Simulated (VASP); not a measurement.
# Sc6FeTe2 (P-62m) in VASP: single point with PBEsol

Aim: the single point of Sc6FeTe2 with PBEsol.

Program: VASP 6.6.1. These are calculated values, not measurements. Logs are shortened: lines on timing, memory, paths and dates and some standing lists are left out, and cuts for length are marked.

### 1 The cell of the first run

It takes space group P-62m (No. 189, hexagonal). Conventional cell: a = 7.844 Å, b = 7.844 Å, c = 3.873 Å, α = 90.00°, β = 90.00°, γ = 120.00°. Within 3.7 Å of Sc (site symmetry m2m) lie 2 Fe at 2.64 Å and 2 Te at 3.11 Å and 8 Sc at 3.11 to 3.63 Å. Sc (site symmetry m2m) has 1 Fe at 2.98 Å and 4 Te at 3.13 Å and 8 Sc at 3.24 to 3.87 Å within 3.9 Å. Within 3.5 Å of Fe (site symmetry -62m) lie 9 Sc at 2.64 to 2.98 Å. Te (site symmetry -6) has 9 Sc at 3.11 to 3.13 Å and 2 Te at 3.87 Å within 4.1 Å.

### 2 Single point, PBEsol (22.93 Å³/atom)

INCAR

```
PREC     = Accurate       # precision mode
ENCUT    = 520            # plane-wave cutoff, eV
EDIFF    = 1E-7           # SCF threshold, eV
ISMEAR   = 0              # smearing method
SIGMA    = 0.1            # smearing width, eV
LREAL    = F              # projectors in reciprocal space
LASPH    = T              # aspherical terms in the spheres
NELM     = 80             # most SCF steps
ALGO     = Fast           # electronic algorithm
ISIF     = 2              # what is computed and relaxed
LWAVE    = F              # write WAVECAR
LCHARG   = T              # write CHGCAR
GGA      = PS             # functional
LELF     = T              # ELF
LVHAR    = T            
NBANDS   = 53             # bands
```

KPOINTS

```
Automatic mesh
0
Gamma
  6 6 10
```

POSCAR

```
Sc6FeTe2
1.0
    7.8442420434      0.0000000000      0.0000000000
   -3.9221210217      6.7933128830      0.0000000000
    0.0000000000      0.0000000000      3.8728756826
Sc Fe Te
6 1 2
Direct
    0.2289164497      0.0000000000      0.5000000000
    0.7710835503      0.7710835503      0.5000000000
    0.0000000000      0.2289164497      0.5000000000
    0.6202288911      0.0000000000      0.0000000000
    0.3797711089      0.3797711089      0.0000000000
    0.0000000000      0.6202288911      0.0000000000
    0.0000000000      0.0000000000      0.0000000000
    0.3333333333      0.6666666667      0.5000000000
    0.6666666667      0.3333333333      0.5000000000
```

Potentials or basis: VASP PAW PBE potentials, release 64 (Sc_sv, Fe, Te).

The run is started by

```bash
> cat potpaw_PBE.64/Sc_sv/POTCAR potpaw_PBE.64/Fe/POTCAR potpaw_PBE.64/Te/POTCAR > POTCAR
> mpirun -np 1 vasp_std > vasp.out
```

OUTCAR:

```text
PREC = Accurate
   ENCUT = 520
   EDIFF = 1E-7
   ISMEAR = 0
   LREAL = F
   LASPH = T
   NELM = 80
   ISIF = 2
   GGA = PS

 ion  position               nearest neighbor table
   1  0.229  0.000  0.500-   7 2.64   7 2.64   8 3.11   9 3.11   2 3.11   3 3.11   5 3.24   5 3.24
                             6 3.24   6 3.24
   2  0.771  0.771  0.500-   7 2.64   7 2.64   9 3.11   8 3.11   3 3.11   1 3.11   4 3.24   4 3.24
                             6 3.24   6 3.24
   3  0.000  0.229  0.500-   7 2.64   7 2.64   9 3.11   8 3.11   2 3.11   1 3.11   4 3.24   4 3.24
                             5 3.24   5 3.24
   4  0.620  0.000  0.000-   7 2.98   9 3.13   9 3.13   8 3.13   8 3.13   2 3.24   3 3.24   3 3.24
                             2 3.24
   5  0.380  0.380  0.000-   7 2.98   8 3.13   8 3.13   9 3.13   9 3.13   1 3.24   1 3.24   3 3.24
                             3 3.24
   6  0.000  0.620  0.000-   7 2.98   8 3.13   8 3.13   9 3.13   9 3.13   1 3.24   1 3.24   2 3.24
                             2 3.24
   7  0.000  0.000  0.000-   2 2.64   3 2.64   2 2.64   3 2.64   1 2.64   1 2.64   6 2.98   5 2.98
                             4 2.98
   8  0.333  0.667  0.500-   1 3.11   3 3.11   2 3.11   6 3.13   6 3.13   4 3.13   4 3.13   5 3.13
                             5 3.13
   9  0.667  0.333  0.500-   3 3.11   1 3.11   2 3.11   4 3.13   4 3.13   6 3.13   6 3.13   5 3.13
                             5 3.13

  LATTYP: Found a hexagonal cell.
 ALAT       =     7.8442420434
 C/A-ratio  =     0.4937221036

  Lattice vectors:

 A1 = (   7.8442420434,   0.0000000000,   0.0000000000)
 A2 = (  -3.9221210217,   6.7933128830,   0.0000000000)
 A3 = (   0.0000000000,   0.0000000000,   3.8728756826)

Analysis of symmetry for initial positions (statically):
=====================================================================
 Subroutine PRICEL returns:
 Original cell was already a primitive cell.

 Routine SETGRP: Setting up the symmetry group for a
 hexagonal supercell.

 Subroutine GETGRP returns: Found 12 space group operations
 (whereof 12 operations were pure point group operations)
 out of a pool of 24 trial point group operations.

The static configuration has the point symmetry D_3h.

Analysis of symmetry for dynamics (positions and initial velocities):
=====================================================================
 Subroutine PRICEL returns:
 Original cell was already a primitive cell.

 Routine SETGRP: Setting up the symmetry group for a
 hexagonal supercell.

 Subroutine GETGRP returns: Found 12 space group operations
 (whereof 12 operations were pure point group operations)
 out of a pool of 24 trial point group operations.

The dynamic configuration has the point symmetry D_3h.

 Subroutine INISYM returns: Found 12 space group operations
 (whereof 12 operations are pure point group operations),
 and found     1 'primitive' translations

----------------------------------------------------------------------------------------

                                     Primitive cell

  volume of cell :     206.3793

  direct lattice vectors                    reciprocal lattice vectors
     7.844242043  0.000000000  0.000000000     0.127482043  0.073601792  0.000000000
    -3.922121022  6.793312883  0.000000000     0.000000000  0.147203583  0.000000000
     0.000000000  0.000000000  3.872875683     0.000000000  0.000000000  0.258206068

  length of vectors
     7.844242043  7.844242043  3.872875683     0.147203583  0.147203583  0.258206068

  position of ions in fractional coordinates (direct lattice)
     0.228916450  0.000000000  0.500000000
     0.771083550  0.771083550  0.500000000
     0.000000000  0.228916450  0.500000000
     0.620228891  0.000000000  0.000000000
     0.379771109  0.379771109  0.000000000
     0.000000000  0.620228891  0.000000000
     0.000000000  0.000000000  0.000000000
     0.333333333  0.666666667  0.500000000
     0.666666667  0.333333333  0.500000000

  ion indices of the primitive-cell ions
   primitive index   ion index
                 1           1
                 2           2
                 3           3
                 4           4
                 5           5
                 6           6
                 7           7
                 8           8
                 9           9

----------------------------------------------------------------------------------------

 KPOINTS: Automatic mesh

Automatic generation of k-mesh.
 Grid dimensions read from file:
 generate k-points for:    6    6   10

 Generating k-lattice:

  Cartesian coordinates                     Fractional coordinates (reciprocal lattice)
     0.021247007  0.012266965  0.000000000     0.166666667  0.000000000  0.000000000
     0.000000000  0.024533931  0.000000000     0.000000000  0.166666667  0.000000000
     0.000000000  0.000000000  0.025820607     0.000000000  0.000000000  0.100000000

  Length of vectors
     0.024533931  0.024533931  0.025820607

  Shift w.r.t. Gamma in fractional coordinates (k-lattice)
     0.000000000  0.000000000  0.000000000

 Subroutine IBZKPT returns following result:
 ===========================================

 Found     42 irreducible k-points:

 Following reciprocal coordinates:
            Coordinates               Weight
  0.000000  0.000000  0.000000      1.000000
  0.166667 -0.000000  0.000000      6.000000
  0.333333 -0.000000  0.000000      6.000000
  0.500000 -0.000000  0.000000      3.000000
  0.166667  0.166667  0.000000      6.000000
  0.333333  0.166667  0.000000     12.000000
[... 16 lines left out ...]
  0.166667 -0.000000  0.300000     12.000000
  0.333333 -0.000000  0.300000     12.000000
 [... further k-points ...]
   k-points           NKPTS =     42   k-points in BZ     NKDIM =     42   number of bands    NBANDS=     53
   number of dos      NEDOS =    301   number of ions     NIONS =      9
   total plane-waves  NPLWV = 108000
   dimension x,y,z NGX =    60 NGY =   60 NGZ =   30
   dimension x,y,z NGXF=   120 NGYF=  120 NGZF=   60
   ions per type =               6   1   2
   NGX,Y,Z   is equivalent  to a cutoff of  12.72, 12.72, 12.88 a.u.
   NGXF,Y,Z  is equivalent  to a cutoff of  25.43, 25.43, 25.76 a.u.
 SYSTEM =  unknown system
   PREC   = accura    normal or accurate (medium, high low for compatibility)
   ISTART =      0    job   : 0-new  1-cont  2-samecut
   ICHARG =      2    charge: 1-file 2-atom 10-const
   ISPIN  =      1    spin polarized calculation?
   LNONCOLLINEAR =      F non collinear calculations
   LSORBIT =      F    spin-orbit coupling
   LASPH  =      T    aspherical Exc in radial PAW
   ENCUT  =  520.0 eV  38.22 Ry    6.18 a.u.  14.59 14.59  7.20*2*pi/ulx,y,z
   NELM   =     80;   NELMIN=  2; NELMDL= -5     # of ELM steps
   EDIFF  = 0.1E-06   stopping-criterion for ELM
   LREAL  =      F    real-space projection
   EDIFFG = 0.1E-05   stopping-criterion for IOM
   NSW    =      0    number of steps for IOM
   IBRION =     -1    ionic relax: 0-MD 1-quasi-New 2-CG
   NFREE  =      0    steps in history (QN), initial steepest desc. (CG)
   ISIF   =      2    stress and relaxation
   ISYM   =      2    0-nonsym 1-usesym 2-fastsym
   POTIM  = 0.5000    time-step for ionic-motion
   TEBEG  =    0.0;   TEEND  =   0.0 temperature during run
   PSTRESS=    0.0 pullay stress
   NELECT =      86.0000    total number of electrons
   NUPDOWN=      -1.0000    fix difference up-down
   EMIN   =  10.00;   EMAX   =-10.00  energy-range for DOS
   EFERMI =   0.00;   METHOD = LEGACY
   ISMEAR =     0;   SIGMA  =   0.10  broadening in eV -4-tet -1-fermi 0-gaus
   EFERMI_NEDOS =   21; number of points for ismear=-14 and -15
   IALGO  =     68    algorithm
   IMIX   =      4    mixing-type and parameters
     AMIX     =   0.40;   BMIX     =  1.00
     AMIX_MAG =   1.60;   BMIX_MAG =  1.00
  volume/ion in A,a.u.               =      22.93       154.75
  Fermi-wavevector in a.u.,A,eV,Ry     =   1.222791  2.310740 20.343676  1.495218
  Thomas-Fermi vector in A             =   2.357925
   LORBIT       =      0    0 simple, 1 ext, 2 COOP (PROOUT), +10 PAW based schemes
   GGA     = PS    functional components
   LHFCALC =     F    Hartree Fock is set to
   AEXX    =    0.0000 exact exchange contribution
   IVDW    =     0    specifies the selected vdW correction
   LEPSILON=     F    determine dielectric tensor
   LRPA    =     F    only Hartree local field effects (RPA)
 non-spin polarized calculation
 RMM-DIIS sequential band-by-band and
 Gauss-broadening in eV      SIGMA  =   0.10
  energy-cutoff  :      520.00
  volume of cell :      206.38
 maximum number of plane-waves:      5607
 NGX is ok and might be reduce to    60
   NGX = 29   NGY = 29   NGZ = 15

 number of electron      85.9999976 magnetization

 Free energy of the ion-electron system (eV)
  ---------------------------------------------------
  ext. energy  EPLUGINS =         0.00000000
  ---------------------------------------------------
  free energy    TOTEN  =       -61.32903367 eV

  energy without entropy =      -61.27598824  energy(sigma->0) =      -61.30251095

 E-fermi :   5.5574     XC(G=0): -10.3670

 val. band max:        5.5573594712   @ k =   0.1667  -0.0000   0.0000
 cond. band min:       5.5610331215   @ k =   0.5000  -0.0000   0.2000
 fundamental gap:      0.0036736503
 Fermi energy:         5.5574482608

 k-point     1 :       0.0000    0.0000    0.0000
  band No.  band energies     occupation
      1     -44.2328      2.00000
      2     -44.2310      2.00000
      3     -44.2310      2.00000
      4     -43.6179      2.00000
      5     -43.5912      2.00000
      6     -43.5912      2.00000
[... 45 lines left out ...]
     52       6.9912      0.00000
     53       7.0730      0.00000
[... 1286 lines left out ...]
     52       6.9448      0.00000
     53       7.4779      0.00000

 [... further k-points ...]

------------------------ aborting loop because EDIFF is reached ----------------------------------------

  FORCE on cell =-STRESS in cart. coord.  units (eV):
  Direction    XX          YY          ZZ          XY          YZ          ZX
  --------------------------------------------------------------------------------------
  -------------------------------------------------------------------------------------
  Total       -7.6114721     -7.6114721     -7.5565041      0.0000000     -0.0000000      0.0000000
  in kB      -59.0898766    -59.0898766    -58.6631455      0.0000000     -0.0000000      0.0000000
  external PRESSURE =     -58.9476329 kB  Pullay stress =       0.0000000 kB

 VOLUME and BASIS-vectors are now :
 -----------------------------------------------------------------------------
  energy-cutoff  :      520.00
  volume of cell :      206.38
      direct lattice vectors                 reciprocal lattice vectors
     7.844242043  0.000000000  0.000000000     0.127482043  0.073601792  0.000000000
    -3.922121022  6.793312883  0.000000000     0.000000000  0.147203583  0.000000000
     0.000000000  0.000000000  3.872875683     0.000000000  0.000000000  0.258206068

 POSITION                                       TOTAL-FORCE (eV/Angst)
 -----------------------------------------------------------------------------------
      1.79568      0.00000      1.93644         0.006475     -0.000000      0.000000
      3.02428      5.23821      1.93644        -0.003237     -0.005607      0.000000
     -0.89784      1.55510      1.93644        -0.003237      0.005607      0.000000
      4.86523      0.00000      0.00000        -0.002662     -0.000000     -0.000000
      1.48951      2.57990      0.00000         0.001331      0.002305      0.000000
     -2.43261      4.21341      0.00000         0.001331     -0.002305     -0.000000
      0.00000      0.00000      0.00000        -0.000000     -0.000000      0.000000
     -0.00000      4.52888      1.93644         0.000000     -0.000000      0.000000
      3.92212      2.26444      1.93644         0.000000      0.000000      0.000000
 -----------------------------------------------------------------------------------
    total drift:                               -0.000001     -0.000001      0.000001

  FREE ENERGIE OF THE ION-ELECTRON SYSTEM (eV)
  ---------------------------------------------------
  free  energy   TOTEN  =       -61.3290336688 eV

  energy  without entropy=      -61.2759882364  energy(sigma->0) =      -61.30251095
```

Wall time 16 min (1 thread of Intel Xeon Platinum 8375C at 2.90GHz (Ice Lake), shared host); peak memory 0.58 GiB.

Results:

| Quantity | Value |
| --- | --- |
| Free energy | -61.3290 eV |
| Pressure | -5.9 GPa |
| Largest force | 0.006 eV/Å |
| Band gap on the k mesh | zero (bands 43 and 44 overlap by 0.44 eV) |

Forces in eV/Å, atoms in the order of the input:
```
Sc   0.006  0.000  0.000
Sc  -0.003 -0.006  0.000
Sc  -0.003  0.006  0.000
Sc  -0.003  0.000  0.000
Sc   0.001  0.002  0.000
Sc   0.001 -0.002  0.000
Fe   0.000  0.000  0.000
Te   0.000  0.000  0.000
Te   0.000  0.000  0.000
```

Caveat: the cell stands under tension; the PAW data sets were made with another functional, which shifts forces and pressure a little; spin-orbit coupling is left out, which moves the levels of the heavy elements; the run has no spin polarisation. Spin polarisation is off, so any magnetic state and its effect on volume and gap are missing.
